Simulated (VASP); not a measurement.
**Zr2CN: equation of state with PBE**

Zr2CN:

```xyz
4
Lattice="1.6450 0.9497 5.3726 -1.6450 0.9497 5.3726 0.0000 -1.8995 5.3726" Properties=species:S:1:pos:R:3 pbc="T T T"
Zr    0.0000    0.0000    4.0445
Zr    0.0000    0.0000   12.0734
N     0.0000    0.0000    8.0589
C     0.0000    0.0000    0.0000
```

The cell comes from a database or a generator and needn't be the stable form of this composition.

```
Program                : VASP 6.6.1
Task                   : equation of state
Functional             : PBE
Potentials or basis    : VASP PAW PBE potentials, release 64 (Zr_sv, N, C)
Cutoff                 : 520 eV
k mesh                 : 9 × 9 × 9
Occupations            : fermi-dirac, width 0.05 eV
Spin                   : no spin polarisation
Further INCAR settings : ALGO = Normal; EDIFF = 1e-07; NBANDS = 24
```

The equilibrium volume is 12.63 Å³/atom and the bulk modulus at fixed shape and positions is 236 GPa. The pressure derivative of the bulk modulus is 4.2.

Energy against volume, from the lowest point:
```tsv
volume (Å³/atom)	energy (meV/atom)
11.835	41.17
12.087	18.48
12.339	5.06
12.590	0.00
12.842	2.47
13.094	11.73
13.346	27.11
```

All runs of the series together: 20 min on 1 thread of AMD EPYC 9R45 96-Core Processor (Zen 5) (shared host).

Caveat: the cell was scaled at fixed shape and fractional positions, which overstates the stiffness of a crystal with free parameters, most of all of layers and chains.
